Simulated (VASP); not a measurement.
# ScB2 (P6/mmm) in VASP: settings compared

The runs below take ScB2 through single point, relaxation of cell and atoms, with PBEsol, PBEsol+D3(BJ), LDA.

Program: VASP 6.6.1. These are calculated values, not measurements. Logs are shortened: lines on timing, memory, paths and dates and some standing lists are left out, and cuts for length are marked.

**1. The cell of the first run**

The structure is hexagonal, space group P6/mmm (No. 191). The conventional cell has a = 3.126 Å, b = 3.126 Å, c = 3.485 Å, α = 90.00°, β = 90.00°, γ = 120.00°. Within 3.3 Å of Sc (site symmetry 6/mmm) lie 12 B at 2.51 Å and 6 Sc at 3.13 Å. B (site symmetry -6m2) has 3 B at 1.80 Å within 2.4 Å.

**2. Single point, PBEsol**

File INCAR:

```
PREC = Accurate
ENCUT = 520
EDIFF = 1E-7
ISMEAR = -1
SIGMA = 0.1
LREAL = F
LASPH = T
NELM = 60
ALGO = Normal
ISIF = 2
LWAVE = F
LCHARG = F
GGA = PS
NBANDS = 16
```

File KPOINTS:

```
Automatic mesh
0
Gamma
  11 11 9
```

File POSCAR:

```
ScB2
1.0
    3.1259130554      0.0000000000      0.0000000000
   -1.5629565277      2.7071201160      0.0000000000
    0.0000000000      0.0000000000      3.4851684670
Sc B
1 2
Direct
    0.0000000000      0.0000000000      0.0000000000
    0.3333333333      0.6666666667      0.5000000000
    0.6666666667      0.3333333333      0.5000000000
```

Potentials or basis: VASP PAW PBE potentials, release 64 (Sc_sv, B).

The run is started by

```bash
> cat potpaw_PBE.64/Sc_sv/POTCAR potpaw_PBE.64/B/POTCAR > POTCAR
> mpirun -np 1 vasp_std > vasp.out
```

OUTCAR:

```text
PREC = Accurate
   ENCUT = 520
   EDIFF = 1E-7
   ISMEAR = -1
   LREAL = F
   LASPH = T
   NELM = 60
   ISIF = 2
   GGA = PS

 ion  position               nearest neighbor table
   1  0.000  0.000  0.000-   2 2.51   3 2.51   2 2.51   3 2.51   3 2.51   3 2.51   2 2.51   2 2.51
                             3 2.51   3 2.51   2 2.51   2 2.51
   2  0.333  0.667  0.500-   3 1.80   3 1.80   3 1.80   1 2.51   1 2.51   1 2.51   1 2.51   1 2.51
                             1 2.51
   3  0.667  0.333  0.500-   2 1.80   2 1.80   2 1.80   1 2.51   1 2.51   1 2.51   1 2.51   1 2.51
                             1 2.51

  LATTYP: Found a hexagonal cell.
 ALAT       =     3.1259130554
 C/A-ratio  =     1.1149281523

  Lattice vectors:

 A1 = (   3.1259130554,   0.0000000000,   0.0000000000)
 A2 = (  -1.5629565277,   2.7071201160,   0.0000000000)
 A3 = (   0.0000000000,   0.0000000000,   3.4851684670)

Analysis of symmetry for initial positions (statically):
=====================================================================
 Subroutine PRICEL returns:
 Original cell was already a primitive cell.

 Routine SETGRP: Setting up the symmetry group for a
 hexagonal supercell.

 Subroutine GETGRP returns: Found 24 space group operations
 (whereof 24 operations were pure point group operations)
 out of a pool of 24 trial point group operations.

The static configuration has the point symmetry D_6h.

Analysis of symmetry for dynamics (positions and initial velocities):
=====================================================================
 Subroutine PRICEL returns:
 Original cell was already a primitive cell.

 Routine SETGRP: Setting up the symmetry group for a
 hexagonal supercell.

 Subroutine GETGRP returns: Found 24 space group operations
 (whereof 24 operations were pure point group operations)
 out of a pool of 24 trial point group operations.

The dynamic configuration has the point symmetry D_6h.

 Subroutine INISYM returns: Found 24 space group operations
 (whereof 24 operations are pure point group operations),
 and found     1 'primitive' translations

----------------------------------------------------------------------------------------

                                     Primitive cell

  volume of cell :      29.4923

  direct lattice vectors                    reciprocal lattice vectors
     3.125913055  0.000000000  0.000000000     0.319906530  0.184698121  0.000000000
    -1.562956528  2.707120116  0.000000000     0.000000000  0.369396243  0.000000000
     0.000000000  0.000000000  3.485168467     0.000000000  0.000000000  0.286930176

  length of vectors
     3.125913055  3.125913055  3.485168467     0.369396243  0.369396243  0.286930176

  position of ions in fractional coordinates (direct lattice)
     0.000000000  0.000000000  0.000000000
     0.333333333  0.666666667  0.500000000
     0.666666667  0.333333333  0.500000000

  ion indices of the primitive-cell ions
   primitive index   ion index
                 1           1
                 2           2
                 3           3

----------------------------------------------------------------------------------------

 KPOINTS: Automatic mesh

Automatic generation of k-mesh.
 Grid dimensions read from file:
 generate k-points for:   11   11    9

 Generating k-lattice:

  Cartesian coordinates                     Fractional coordinates (reciprocal lattice)
     0.029082412  0.016790738  0.000000000     0.090909091 -0.000000000  0.000000000
     0.000000000  0.033581477  0.000000000     0.000000000  0.090909091  0.000000000
     0.000000000  0.000000000  0.031881131     0.000000000  0.000000000  0.111111111

  Length of vectors
     0.033581477  0.033581477  0.031881131

  Shift w.r.t. Gamma in fractional coordinates (k-lattice)
     0.000000000  0.000000000  0.000000000

 Subroutine IBZKPT returns following result:
 ===========================================

 Found     80 irreducible k-points:

 Following reciprocal coordinates:
            Coordinates               Weight
  0.000000  0.000000  0.000000      1.000000
  0.090909 -0.000000  0.000000      6.000000
  0.181818 -0.000000  0.000000      6.000000
  0.272727  0.000000  0.000000      6.000000
  0.363636 -0.000000  0.000000      6.000000
  0.454545 -0.000000  0.000000      6.000000
[... 16 lines left out ...]
  0.090909  0.090909  0.111111     12.000000
  0.181818  0.090909  0.111111     24.000000
 [... further k-points ...]
   k-points           NKPTS =     80   k-points in BZ     NKDIM =     80   number of bands    NBANDS=     16
   number of dos      NEDOS =    301   number of ions     NIONS =      3
   total plane-waves  NPLWV =  16128
   dimension x,y,z NGX =    24 NGY =   24 NGZ =   28
   dimension x,y,z NGXF=    48 NGYF=   48 NGZF=   56
   ions per type =               1   2
   NGX,Y,Z   is equivalent  to a cutoff of  12.76, 12.76, 13.36 a.u.
   NGXF,Y,Z  is equivalent  to a cutoff of  25.53, 25.53, 26.71 a.u.
[... 31 lines left out ...]
  volume/ion in A,a.u.               =       9.83        66.34
  Fermi-wavevector in a.u.,A,eV,Ry     =   1.362454  2.574664 25.256222  1.856280
  Thomas-Fermi vector in A             =   2.488942
   LORBIT       =      0    0 simple, 1 ext, 2 COOP (PROOUT), +10 PAW based schemes
   GGA     = PS    functional components
   LHFCALC =     F    Hartree Fock is set to
   AEXX    =    0.0000 exact exchange contribution
   IVDW    =     0    specifies the selected vdW correction
   LEPSILON=     F    determine dielectric tensor
   LRPA    =     F    only Hartree local field effects (RPA)
 non-spin polarized calculation
  energy-cutoff  :      520.00
  volume of cell :       29.49
 maximum number of plane-waves:       812
 NGX is ok and might be reduce to    24
   NGX = 11   NGY = 11   NGZ = 13

 number of electron      17.0000003 magnetization

 Free energy of the ion-electron system (eV)
  ---------------------------------------------------
  ext. energy  EPLUGINS =         0.00000000
  ---------------------------------------------------
  free energy    TOTEN  =       -23.36004294 eV

  energy without entropy =      -23.33186591  energy(sigma->0) =      -23.34595442

 E-fermi :   6.0854     XC(G=0): -12.1176

 val. band max:        6.0599156243   @ k =   0.2727   0.1818   0.2222
 cond. band min:       6.0917350602   @ k =   0.3636   0.2727   0.0000
 fundamental gap:      0.0318194359
 Fermi energy:         6.0853632651

 k-point     1 :       0.0000    0.0000    0.0000
  band No.  band energies     occupation
      1     -41.8581      2.00000
      2     -20.6934      2.00000
      3     -20.3584      2.00000
      4     -20.3584      2.00000
      5      -5.6179      2.00000
      6       4.5497      2.00000
[... 8 lines left out ...]
     15      12.7026      0.00000
     16      13.2178      0.00000

 k-point     2 :       0.0909   -0.0000    0.0000
  band No.  band energies     occupation
      1     -41.8520      2.00000
      2     -20.6853      2.00000
      3     -20.4046      2.00000
      4     -20.3685      2.00000
      5      -5.4634      2.00000
      6       4.4889      2.00000
[... 8 lines left out ...]
     15      13.5495      0.00000
     16      13.7773      0.00000

 k-point     3 :       0.1818   -0.0000    0.0000
  band No.  band energies     occupation
      1     -41.8356      2.00000
      2     -20.6635      2.00000
      3     -20.5266      2.00000
      4     -20.3953      2.00000
      5      -5.0124      2.00000
      6       3.4402      2.00000
[... 8 lines left out ...]
     15      14.2725      0.00000
     16      15.1853      0.00000

 k-point     4 :       0.2727    0.0000    0.0000
  band No.  band energies     occupation
      1     -41.8139      2.00000
      2     -20.6825      2.00000
      3     -20.6349      2.00000
      4     -20.4302      2.00000
      5      -4.2960      2.00000
      6       1.9827      2.00000
[... 8 lines left out ...]
     15      13.9605      0.00000
     16      16.0011      0.00000
[... 324 lines left out ...]
 k-point    22 :       0.4545   -0.0000    0.1111
  band No.  band energies     occupation
      1     -41.7806      2.00000
      2     -20.8992      2.00000
      3     -20.6131      2.00000
      4     -20.4783      2.00000
      5      -2.1828      2.00000
      6      -0.8926      2.00000
[... 8 lines left out ...]
     15      14.6001      0.00000
     16      15.8156      0.00000

 k-point    23 :       0.0909    0.0909    0.1111
  band No.  band energies     occupation
      1     -41.8392      2.00000
      2     -20.6948      2.00000
      3     -20.4833      2.00000
      4     -20.3879      2.00000
      5      -5.0300      2.00000
      6       3.6970      2.00000
[... 8 lines left out ...]
     15      14.0471      0.00000
     16      14.3553      0.00000

 k-point    24 :       0.1818    0.0909    0.1111
  band No.  band energies     occupation
      1     -41.8202      2.00000
      2     -20.6690      2.00000
      3     -20.6138      2.00000
      4     -20.4256      2.00000
      5      -4.4657      2.00000
      6       2.6994      2.00000
[... 8 lines left out ...]
     15      14.2903      0.00000
     16      15.4877      0.00000

 [... further k-points ...]
[... 5 lines left out ...]
  --------------------------------------------------------------------------------------
  -------------------------------------------------------------------------------------
  Total        0.0949443      0.0949443      0.1126935      0.0000000     -0.0000000      0.0000000
  in kB        5.1578793      5.1578793      6.1221126      0.0000000     -0.0000000      0.0000000
  external PRESSURE =       5.4792904 kB  Pullay stress =       0.0000000 kB

 VOLUME and BASIS-vectors are now :
 -----------------------------------------------------------------------------
  energy-cutoff  :      520.00
  volume of cell :       29.49
      direct lattice vectors                 reciprocal lattice vectors
     3.125913055  0.000000000  0.000000000     0.319906530  0.184698121  0.000000000
    -1.562956528  2.707120116  0.000000000     0.000000000  0.369396243  0.000000000
     0.000000000  0.000000000  3.485168467     0.000000000  0.000000000  0.286930176

 POSITION                                       TOTAL-FORCE (eV/Angst)
 -----------------------------------------------------------------------------------
      0.00000      0.00000      0.00000         0.000000      0.000000      0.000000
     -0.00000      1.80475      1.74258        -0.000000      0.000000      0.000000
      1.56296      0.90237      1.74258         0.000000      0.000000      0.000000
 -----------------------------------------------------------------------------------
    total drift:                               -0.000000      0.000000     -0.000000

  FREE ENERGIE OF THE ION-ELECTRON SYSTEM (eV)
  ---------------------------------------------------
  free  energy   TOTEN  =       -23.3600429361 eV

  energy  without entropy=      -23.3318659053  energy(sigma->0) =      -23.34595442
```

It took 20 s on 1 thread of Intel Xeon Platinum 8488C (Sapphire Rapids), shared host; peak memory 0.17 GiB.

Results:

* Free energy: -23.3600 eV
* Pressure: 0.5 GPa
* Band gap on the k mesh: zero (an odd number of electrons rules out a gap without spin polarisation)

Stress tensor (GPa, compression positive):
```
0.52 0.00 0.00
0.00 0.52 0.00
0.00 0.00 0.61
```

Caveat: the PAW data sets were made with another functional, which shifts forces and pressure a little.

**3. Relaxation of cell and atoms, PBEsol+D3(BJ)**

This run uses another cell than the first one, of 10.08 Å³/atom.

File INCAR:

```
PREC = Accurate
ENCUT = 600
EDIFF = 1E-6
ISMEAR = -1
SIGMA = 0.1
LREAL = False
LASPH = True
NELM = 80
ALGO = Normal
ISIF = 3
LWAVE = False
LCHARG = False
GGA = PS
IVDW = 12
IBRION = 2
NSW = 80
EDIFFG = -0.03
```

File KPOINTS:

```
regular mesh
0
Gamma
  11 11 9
```

File POSCAR:

```
ScB2
1.0
    3.1500000000      0.0000000000      0.0000000000
   -1.5750000000      2.7279800200      0.0000000000
    0.0000000000      0.0000000000      3.5200000000
Sc B
1 2
Direct
    0.0000000000      0.0000000000      0.0000000000
    0.3333333300      0.6666666700      0.5000000000
    0.6666666700      0.3333333300      0.5000000000
```

Potentials or basis: VASP PAW PBE potentials, release 64 (Sc_sv, B).

The run is started by

```bash
> cat potpaw_PBE.64/Sc_sv/POTCAR potpaw_PBE.64/B/POTCAR > POTCAR
> mpirun -np 1 vasp_std > vasp.out
```

Wall time 68 s (1 thread of Intel Xeon Platinum 8488C (Sapphire Rapids), shared host); peak memory 0.2 GiB.

The run converged. Its results:

```
Free energy                           : -24.3047 eV
Relaxed volume                        : 9.60 Å³/atom
Relaxed cell                          : a = 3.103 Å, b = 3.103 Å, c = 3.453 Å, α = 90.00°, β = 90.00°, γ = 120.00°
Space group after relaxing (to 0.1 Å) : P6/mmm (No. 191)
Energy gained by relaxing             : 14.1 meV/atom
Ionic steps                           : 5
Pressure after relaxing               : 0.2 GPa
Band gap on the k mesh                : zero (an odd number of electrons rules out a gap without spin polarisation)
Dispersion energy per atom            : -0.318 eV
```

Stress tensor (GPa, compression positive):
```
0.20 0.00 0.00
0.00 0.20 0.00
0.00 0.00 0.11
```

The path:
```tsv
step	energy change (eV)	largest force (eV/Å)	pressure (GPa)	volume (Å³)
1	0.0000	0.0000	-9.21	30.25
2	-0.0146	0.0000	8.43	27.78
3	-0.0419	0.0000	-0.07	28.85
4	-0.0419	0.0000	0.13	28.82
5	-0.0424	0.0000	0.17	28.80
```

Final structure:
```
CELL_PARAMETERS angstrom
3.10336 0.00000 0.00000
-1.55168 2.68759 0.00000
0.00000 0.00000 3.45337
ATOMIC_POSITIONS crystal
Sc 0.00000 0.00000 0.00000
B 0.33333 0.66667 0.50000
B 0.66667 0.33333 0.50000
```

Levels at points of the mesh, in eV from the Fermi level:
```tsv
k point	band 4	band 5	band 6	band 7	band 8	band 9	band 10	band 11	band 12
(0.00, 0.00, 0.00)	-26.33	-11.79	-1.49	-0.95	-0.95	-0.49	4.30	4.30	5.14
```

Caveat: the PAW data sets were made with another functional, which shifts forces and pressure a little.

**4. Relaxation of cell and atoms, PBEsol**

This run uses another cell than the first one, of 10.08 Å³/atom.

File INCAR:

```
SYSTEM = ScB2
PREC = Accurate ; ENCUT = 600
EDIFF = 1E-7 ; ISMEAR = -1
SIGMA = 0.1 ; LREAL = .FALSE.
LASPH = .TRUE. ; NELM = 60
ALGO = Normal ; ISIF = 3
LWAVE = .FALSE. ; LCHARG = .FALSE.
GGA = PS ; IBRION = 2
NSW = 80 ; EDIFFG = -0.03
```

File KPOINTS:

```
regular mesh
0
G
  11 11 9
  0 0 0
```

POSCAR is that of step 3.

The run is started by

```bash
> cat potpaw_PBE.64/Sc_sv/POTCAR potpaw_PBE.64/B/POTCAR > POTCAR
> mpirun -np 1 vasp_std > vasp.out
```

It took 68 s on 1 thread of Intel Xeon Platinum 8488C (Sapphire Rapids), shared host; peak memory 0.19 GiB.

Results (log left out):

- Free energy: -23.3626 eV
- Relaxed volume: 9.86 Å³/atom
- Relaxed cell: a = 3.126 Å, b = 3.126 Å, c = 3.495 Å, α = 90.00°, β = 90.00°, γ = 120.00°
- Space group after relaxing (to 0.1 Å): P6/mmm (No. 191)
- Energy gained by relaxing: 3.0 meV/atom
- Ionic steps: 4
- Pressure after relaxing: 0.1 GPa
- Band gap on the k mesh: zero (an odd number of electrons rules out a gap without spin polarisation)

Stress tensor (GPa, compression positive):
```
 0.32  0.00  0.00
 0.00  0.32  0.00
 0.00  0.00 -0.42
```

Step by step:
```
step  energy change (eV)  largest force (eV/Å)  pressure (GPa)  volume (Å³)
   1              0.0000                0.0000           -4.28        30.25
   2             -0.0034                0.0000            3.58        29.08
   3             -0.0090                0.0000           -0.02        29.59
   4             -0.0090                0.0000            0.07        29.58
```

Final structure:
```
CELL_PARAMETERS angstrom
3.12609 0.00000 0.00000
-1.56304 2.70727 0.00000
0.00000 0.00000 3.49467
ATOMIC_POSITIONS crystal
Sc 0.00000 0.00000 0.00000
B 0.33333 0.66667 0.50000
B 0.66667 0.33333 0.50000
```

Levels at points of the mesh, in eV from the Fermi level:
```tsv
k point	band 6	band 7	band 8	band 9	band 10	band 11
(0.00, 0.00, 0.00)	-1.56	-0.92	-0.92	-0.49	4.17	4.17
```

Caveat: the PAW data sets were made with another functional, which shifts forces and pressure a little.

**5. Relaxation of cell and atoms, LDA**

This run uses another cell than the first one, of 10.08 Å³/atom.

File INCAR:

```
SYSTEM = ScB2
  PREC = Accurate
  ENCUT = 600
  EDIFF = 1E-7
  ISMEAR = -1
  SIGMA = 0.1
  LREAL = .FALSE.
  LASPH = .TRUE.
  NELM = 80
  ALGO = Normal
  ISIF = 3
  LWAVE = .FALSE.
  LCHARG = .FALSE.
  IBRION = 2
  NSW = 80
  EDIFFG = -0.03
```

KPOINTS is that of step 4.

POSCAR is that of step 4.

Potentials or basis: VASP PAW LDA potentials, release 64 (Sc_sv, B).

The run is started by

```bash
> cat potpaw_LDA.64/Sc_sv/POTCAR potpaw_LDA.64/B/POTCAR > POTCAR
> mpirun -np 1 vasp_std > vasp.out
```

Wall time 82 s (1 thread of Intel Xeon Platinum 8488C (Sapphire Rapids), shared host); peak memory 0.18 GiB.

Results (log left out):

```yaml
Free_energy: -24.4067 eV
Relaxed_volume: 9.61 Å³/atom
Relaxed_cell: a = 3.102 Å, b = 3.102 Å, c = 3.461 Å, α = 90.00°, β = 90.00°, γ = 120.00°
Space_group_after_relaxing_to_0.1_Å: P6/mmm (No. 191)
Energy_gained_by_relaxing: 13.7 meV/atom
Ionic_steps: 5
Pressure_after_relaxing: 0.2 GPa
Band_gap_on_the_k_mesh: zero (an odd number of electrons rules out a gap without spin polarisation)
```

Stress tensor (GPa, compression positive):
```
0.18 0.00 0.00
0.00 0.18 0.00
0.00 0.00 0.09
```

The path:
```tsv
step	energy change (eV)	largest force (eV/Å)	pressure (GPa)	volume (Å³)
1	0.0000	0.0000	-9.12	30.25
2	-0.0126	0.0000	8.56	27.80
3	-0.0407	0.0000	-0.09	28.88
4	-0.0407	0.0000	0.12	28.85
5	-0.0410	0.0000	0.15	28.84
```

Final structure:
```xyz
3
Lattice="3.1016 0.0000 0.0000 -1.5508 2.6861 0.0000 0.0000 0.0000 3.4612" Properties=species:S:1:pos:R:3 pbc="T T T"
Sc    0.0000    0.0000    0.0000
B     0.0000    1.7907    1.7306
B     1.5508    0.8954    1.7306
```

Levels at points of the mesh, in eV from the Fermi level:
| k point | band 4 | band 5 | band 6 | band 7 | band 8 | band 9 | band 10 | band 11 | band 12 |
| --- | --- | --- | --- | --- | --- | --- | --- | --- | --- |
| (0.00, 0.00, 0.00) | -26.22 | -11.63 | -1.48 | -0.94 | -0.94 | -0.49 | 4.24 | 4.24 | 5.04 |

LDA usually gives volumes a few per cent too small. Zero-point motion and thermal expansion aren't in these numbers.

**6. Overview**

| task | level | potentials or basis | cell | cutoff (eV) | gap on the mesh (eV) | pressure (GPa) | relaxed volume (Å³/atom) |
| --- | --- | --- | --- | --- | --- | --- | --- |
| single point | PBEsol | VASP PAW PBE potentials, release 64 (Sc_sv, B) | a = 3.126, b = 3.126, c = 3.485 Å, angles 90.0, 90.0, 120.0°, 3 atoms | 520 | none | 0.5 | - |
| relaxation of cell and atoms | PBEsol+D3(BJ) | VASP PAW PBE potentials, release 64 (Sc_sv, B) | relaxed from a = 3.150, b = 3.150, c = 3.520 Å, angles 90.0, 90.0, 120.0°, 3 atoms | 600 | none | 0.2 | 9.60 |
| relaxation of cell and atoms | PBEsol | VASP PAW PBE potentials, release 64 (Sc_sv, B) | relaxed from a = 3.150, b = 3.150, c = 3.520 Å, angles 90.0, 90.0, 120.0°, 3 atoms | 600 | none | 0.1 | 9.86 |
| relaxation of cell and atoms | LDA | VASP PAW LDA potentials, release 64 (Sc_sv, B) | relaxed from a = 3.150, b = 3.150, c = 3.520 Å, angles 90.0, 90.0, 120.0°, 3 atoms | 600 | none | 0.2 | 9.61 |

Alike in all rows: no spin polarisation; k mesh 11 × 11 × 9; smearing fermi-dirac 0.1 eV.

Caveats: the PAW data sets were made with another functional, which shifts forces and pressure a little (at least some runs).

Absolute energies hang on the potentials; compare differences alone.
